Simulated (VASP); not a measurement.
# Na2S: Na into a neighbouring Na vacancy

How hard is this move in Na2S: Na into a neighbouring Na vacancy? Both ends are relaxed first, then a band of images between them. The start is a cell from a database of measured crystal structures.

Main program and level: VASP 6.6.1; PBEsol; plane waves and PAW (S, Na).

The database entry behind the starting cell differs from later determinations by our own check (about 0.15 % long), so it need not match the best structure at ambient conditions.

## 1. The host crystal

The structure is cubic, space group Fm-3m (No. 225). The conventional cell has a = 6.547 Å, b = 6.547 Å, c = 6.547 Å, α = 90.00°, β = 90.00°, γ = 90.00°. Nearest to S lie 8 Na at 2.83 Å. Nearest to Na lie 4 S at 2.83 Å. Farther neighbours and most contacts between anions are not listed.

Structure file:

```cif
data_structure
_symmetry_space_group_name_H-M 'P 1'
_symmetry_Int_Tables_number 1
_cell_length_a 4.6294
_cell_length_b 4.6294
_cell_length_c 4.6294
_cell_angle_alpha 60.000
_cell_angle_beta 60.000
_cell_angle_gamma 60.000
_cell_volume 70.16
loop_
_atom_site_label
_atom_site_type_symbol
_atom_site_fract_x
_atom_site_fract_y
_atom_site_fract_z
_atom_site_occupancy
S1 S 0.00000 0.00000 0.00000 1
Na2 Na 0.75000 0.75000 0.75000 1
Na3 Na 0.25000 0.25000 0.25000 1
```

## 2. Relax the host

The later steps need the crystal at this functional's own lattice; a raised cutoff keeps the stress reliable while the cell changes.

The input, INCAR:

```
SYSTEM = Na2S
PREC = Accurate
ENCUT = 350
EDIFF = 1E-06
NELM = 120
ISMEAR = 0
SIGMA = 0.1
LREAL = .FALSE.
ALGO = Normal
GGA = PS
NBANDS = 10
LORBIT = 11
LWAVE = .FALSE.
LCHARG = .FALSE.
KPAR = 6
IBRION = 2
NSW = 40
ISIF = 3
EDIFFG = -0.02
POTIM = 0.4
```

The input, POSCAR:

```
Na2S
1.0
    0.0000000000      3.2735000000      3.2735000000
    3.2735000000      0.0000000000      3.2735000000
    3.2735000000      3.2735000000      0.0000000000
S Na
1 2
Direct
    0.0000000000      0.0000000000      0.0000000000
    0.7500000000      0.7500000000      0.7500000000
    0.2500000000      0.2500000000      0.2500000000
```

The input, KPOINTS:

```
Automatic mesh
0
Gamma
5 5 5
0 0 0
```

PAW data sets: S and Na (PBE family, release 64).

The run is started by

```sh
$ mpirun -np 6 vasp_std
```

What it wrote:

```text
[banner, memory and clock lines left out]
running    6 mpi-ranks, on    1 nodes
 distrk:  each k-point on    1 cores,    6 groups
 distr:  one band on    1 cores,    1 groups

 POSCAR found type information on POSCAR S Na
 POSCAR found :  2 types and       3 ions
|                                                                             |
|           W    W    AA    RRRRR   N    N  II  N    N   GGGG   !!!           |
|           W    W   A  A   R    R  NN   N  II  NN   N  G    G  !!!           |
|           W    W  A    A  R    R  N N  N  II  N N  N  G       !!!           |
|           W WW W  AAAAAA  RRRRR   N  N N  II  N  N N  G  GGG   !            |
|           WW  WW  A    A  R   R   N   NN  II  N   NN  G    G                |
|           W    W  A    A  R    R  N    N  II  N    N   GGGG   !!!           |
|                                                                             |
|     For optimal performance we recommend to set                             |
|       NCORE = 2 up to number-of-cores-per-socket                            |
|     NCORE specifies how many cores store one orbital (NPAR=cpu/NCORE).      |
|     This setting can greatly improve the performance of VASP for DFT.       |
|     The default, NCORE=1 might be grossly inefficient on modern             |
|     multi-core architectures or massively parallel machines. Do your        |
|     Unfortunately you need to use the default for GW and RPA                |
|     calculations (for HF NCORE is supported but not extensively tested      |
|     yet).                                                                   |
|                                                                             |

|                                                                             |
|               ----> ADVICE to this user running VASP <----                  |
|                                                                             |
|     You enforced a specific xc type in the INCAR file but a different       |
|     [... a line on the potential file left out ...]
|     I HOPE YOU KNOW WHAT YOU ARE DOING!                                     |
|                                                                             |

 LDA part: xc-table for (Slater+PW92), standard interpolation
 POSCAR, INCAR and KPOINTS ok, starting setup
 FFT: planning ... GRIDC
 FFT: planning ... GRID_SOFT
 FFT: planning ... GRID
 WAVECAR not read
 entering main loop
       N       E                     dE             d eps       ncg     rms          rms(c)
DAV:   1     0.190977274518E+02    0.19098E+02   -0.19284E+03   200   0.410E+02
DAV:   2    -0.853477975236E+01   -0.27633E+02   -0.26052E+02   280   0.775E+01
DAV:   3    -0.111627523129E+02   -0.26280E+01   -0.26222E+01   236   0.272E+01
DAV:   4    -0.112169115081E+02   -0.54159E-01   -0.54150E-01   232   0.468E+00
DAV:   5    -0.112183399886E+02   -0.14285E-02   -0.14284E-02   252   0.723E-01    0.337E+00
DAV:   6    -0.104943695164E+02    0.72397E+00   -0.21866E+00   222   0.517E+00    0.235E+00
DAV:   7    -0.104377731247E+02    0.56596E-01   -0.26985E-01   254   0.199E+00    0.176E+00
DAV:   8    -0.104387458570E+02   -0.97273E-03   -0.24207E-02   208   0.107E+00    0.967E-01
DAV:   9    -0.104377465552E+02    0.99930E-03   -0.13054E-03   218   0.191E-01    0.658E-01
DAV:  10    -0.104379666641E+02   -0.22011E-03   -0.28162E-03   212   0.218E-01    0.108E-01
DAV:  11    -0.104380276459E+02   -0.60982E-04   -0.70151E-05   240   0.449E-02    0.170E-01
DAV:  12    -0.104380117329E+02    0.15913E-04   -0.73069E-05   222   0.361E-02    0.161E-02
DAV:  13    -0.104380111378E+02    0.59508E-06   -0.10152E-05   212   0.129E-02    0.716E-03
DAV:  14    -0.104380110656E+02    0.72145E-07   -0.24165E-07   106   0.309E-03
   1 F= -.10438011E+02 E0= -.10438011E+02  d E =-.104380E+02
 curvature:   0.00 expect dE= 0.000E+00 dE for cont linesearch  0.000E+00
 trial: gam= 0.00000 g(F)=  0.225E-45 g(S)=  0.707E-02 ort = 0.000E+00 (trialstep = 0.100E+01)
 search vector abs. value=  0.707E-02
 bond charge predicted
       N       E                     dE             d eps       ncg     rms          rms(c)
DAV:   1    -0.104542182964E+02   -0.16207E-01   -0.18237E-01   202   0.211E+00    0.667E-01
DAV:   2    -0.104439786231E+02    0.10240E-01   -0.38261E-02   216   0.762E-01    0.173E-01
DAV:   3    -0.104435427546E+02    0.43587E-03   -0.41347E-03   208   0.319E-01    0.156E-01
DAV:   4    -0.104435284794E+02    0.14275E-04   -0.29020E-05   210   0.374E-02    0.135E-01
DAV:   5    -0.104435088684E+02    0.19611E-04   -0.28986E-05   204   0.289E-02    0.108E-02
DAV:   6    -0.104435081550E+02    0.71332E-06   -0.59184E-07   142   0.591E-03
   2 F= -.10443508E+02 E0= -.10443508E+02  d E =-.549709E-02
 trial-energy change:   -0.005497  1 .order   -0.005440   -0.007069   -0.003810
 step:   1.9681(harm=  2.1692)  dis= 0.00000  next Energy=   -10.445405 (dE=-0.739E-02)
 bond charge predicted
       N       E                     dE             d eps       ncg     rms          rms(c)
DAV:   1    -0.104556494246E+02   -0.12141E-01   -0.17125E-01   202   0.205E+00    0.652E-01
DAV:   2    -0.104460791546E+02    0.95703E-02   -0.35312E-02   216   0.736E-01    0.172E-01
DAV:   3    -0.104456522870E+02    0.42687E-03   -0.39609E-03   208   0.311E-01    0.152E-01
DAV:   4    -0.104456389473E+02    0.13340E-04   -0.27820E-05   208   0.367E-02    0.132E-01
DAV:   5    -0.104456209736E+02    0.17974E-04   -0.26373E-05   204   0.279E-02    0.109E-02
DAV:   6    -0.104456203282E+02    0.64543E-06   -0.53568E-07   126   0.564E-03
   3 F= -.10445620E+02 E0= -.10445620E+02  d E =-.760926E-02
 curvature:  -1.05 expect dE=-0.325E-04 dE for cont linesearch -0.325E-04
 trial: gam=-0.06175 g(F)=  0.992E-47 g(S)=  0.309E-04 ort = 0.467E-03 (trialstep = 0.119E+01)
 search vector abs. value=  0.135E-06
 reached required accuracy - stopping structural energy minimisation
```

Run time: 4.4 s. Hardware: 6 MPI ranks of Intel Xeon 6975P-C (Granite Rapids), shared host; peak memory 0.84 GiB.

Lines that name or quote the potential files are left out of all logs, and their timing lines are given in words.

OUTCAR, selected parts (step 2):

```text
ion  position               nearest neighbor table
   1  0.000  0.000  0.000-   2 2.83   2 2.83   2 2.83   3 2.83   3 2.83   3 2.83   3 2.83   2 2.83

  LATTYP: Found a face centered cubic cell.
 ALAT       =     6.5470000000

 Subroutine GETGRP returns: Found 48 space group operations
 (whereof 48 operations were pure point group operations)

The static configuration has the point symmetry O_h .

 Found     10 irreducible k-points:

   k-points           NKPTS =     10   k-points in BZ     NKDIM =     10   number of bands    NBANDS=     10

   dimension x,y,z NGX =    28 NGY =   28 NGZ =   28
   dimension x,y,z NGXF=    56 NGYF=   56 NGZF=   56

   ENCUT  =  350.0 eV  25.72 Ry    5.07 a.u.   7.06  7.06  7.06*2*pi/ulx,y,z

   NELECT =       8.0000    total number of electrons

 k-points in reciprocal lattice and weights: Automatic mesh
   0.00000000  0.00000000  0.00000000       0.008
   0.20000000  0.00000000  0.00000000       0.064
   0.40000000  0.00000000  0.00000000       0.064
   0.20000000  0.20000000  0.00000000       0.048
   0.40000000  0.20000000  0.00000000       0.192
  -0.40000000  0.20000000  0.00000000       0.192
  -0.20000000  0.20000000  0.00000000       0.096
   0.40000000  0.40000000  0.00000000       0.048
  -0.40000000  0.40000000  0.00000000       0.096
  -0.40000000  0.40000000  0.20000000       0.192

 average (electrostatic) potential at core
       1 -88.3388       2 -40.8702       3 -40.8702

 E-fermi :   0.9880

 k-point     1 :       0.0000    0.0000    0.0000
  band No.  band energies     occupation
      1      -9.6521      2.00000
      2       0.5127      2.00000
      3       0.5127      2.00000
      4       0.5127      2.00000
      5       2.9738      0.00000
      6       8.2650      0.00000
      7       8.2650      0.00000
      8       8.2650      0.00000
      9       9.8677      0.00000
    ...

 k-point     2 :       0.2000    0.0000    0.0000
  band No.  band energies     occupation
      1      -9.5697      2.00000
      2      -0.2900      2.00000
      3       0.4617      2.00000
      4       0.4617      2.00000
      5       4.0093      0.00000
      6       7.7931      0.00000
      7       8.3040      0.00000
      8       8.3040      0.00000
      9       9.4453      0.00000
    ...

 k-point     3 :       0.4000    0.0000    0.0000
  band No.  band energies     occupation
      1      -9.4292      2.00000
      2      -1.1144      2.00000
      3       0.3837      2.00000
      4       0.3837      2.00000
      5       5.1719      0.00000
      6       7.0783      0.00000
      7       7.7242      0.00000
      8       7.7242      0.00000
      9      10.9565      0.00000
    ...

  Total       -0.0283008     -0.0283008     -0.0283008      0.0000000      0.0000000     -0.0000000
  in kB       -0.6677862     -0.6677862     -0.6677862      0.0000000      0.0000000     -0.0000000
  external PRESSURE =      -0.6677862 kB  Pullay stress =       0.0000000 kB

  energy-cutoff  :      350.00
  volume of cell :       67.90
      direct lattice vectors                 reciprocal lattice vectors
    -0.000000000  3.238027438  3.238027438    -0.154414998  0.154414998  0.154414998
     3.238027438  0.000000000  3.238027438     0.154414998 -0.154414998  0.154414998
     3.238027438  3.238027438  0.000000000     0.154414998  0.154414998 -0.154414998

 POSITION                                       TOTAL-FORCE (eV/Angst)
 -----------------------------------------------------------------------------------
      0.00000      0.00000      0.00000        -0.000000     -0.000000     -0.000000
      4.85704      4.85704      4.85704         0.000000     -0.000000     -0.000000
      1.61901      1.61901      1.61901         0.000000      0.000000      0.000000
 -----------------------------------------------------------------------------------
    total drift:                                0.000000      0.000000      0.000000

  FREE ENERGIE OF THE ION-ELECTRON SYSTEM (eV)
  ---------------------------------------------------
  free  energy   TOTEN  =       -10.4456203282 eV

  energy  without entropy=      -10.4456203282  energy(sigma->0) =      -10.44562033

 reached required accuracy - stopping structural energy minimisation

 total charge
# of ion       s       p       d       tot
------------------------------------------
    1        1.305   2.419   0.000   3.724
    2        0.068   0.048   0.000   0.115
    3        0.068   0.048   0.000   0.115
--------------------------------------------------
tot          1.440   2.514   0.000   3.954

[... 3 further parts left out ...]
```

The gap is read on the k-mesh alone, so it is an upper bound where the band edges lie off the mesh. The PAW data sets were made with PBE, which is usual practice but a small mismatch for other functionals. The data set Na keeps the semicore shell frozen, which is cheaper and a little less accurate. The run keeps the 48 symmetry operations of its start, so it cannot find a distortion of lower symmetry.

The steps of the relaxation:

```
step  energy less that of the first step (eV)  largest force (eV/Å)  pressure (GPa)  volume (Å³)
   1                                   0.0000                0.0000           -0.98        70.16
   2                                  -0.0055                0.0000           -0.54        69.00
   3                                  -0.0076                0.0000           -0.07        67.90
```

```
conventional cell, symmetrised  before  after  change
                         a (Å)   6.547  6.476  -1.1 %
                         b (Å)   6.547  6.476  -1.1 %
                         c (Å)   6.547  6.476  -1.1 %
              volume (Å³/atom)   23.39  22.63  -3.2 %
```

Final coordinates:

```
S Na
1.0
     0.00000    3.23803    3.23803
     3.23803    0.00000    3.23803
     3.23803    3.23803    0.00000
S Na
1 2
Direct
  0.00000 0.00000 0.00000
  0.75000 0.75000 0.75000
  0.25000 0.25000 0.25000
```

Numbers from this step:

| Item | Value |
| --- | --- |
| electronic cycles | 26 |
| electrons | 8 |
| free energy (TOTEN) | -10.45 eV |
| Fermi energy | 0.988 eV |
| labelled metallic, from the levels on this mesh | no |
| gap on the k-mesh | 2.461 eV |
| least direct gap on the k-mesh | 2.461 eV |

The run ended after 3 ionic steps, 0.008 eV below its first step, once forces and stress met EDIFFG = -0.02.

[end of part 1 of 5]

[Lines on the potential files, build, host, timing and source positions are cut from VASP's logs without a mark.]

[Logs are printed without paths, hosts, clocks, repeated set-up lines and the standing remarks that a program may print on its own settings, such as how far it seeks lower states.]

[Hosts, paths, dates, database ids (printed as entryN), source tags and the programs' standing remarks are cut or masked in the printed files.]

[Runs that stopped without an error message from VASP are left out.]
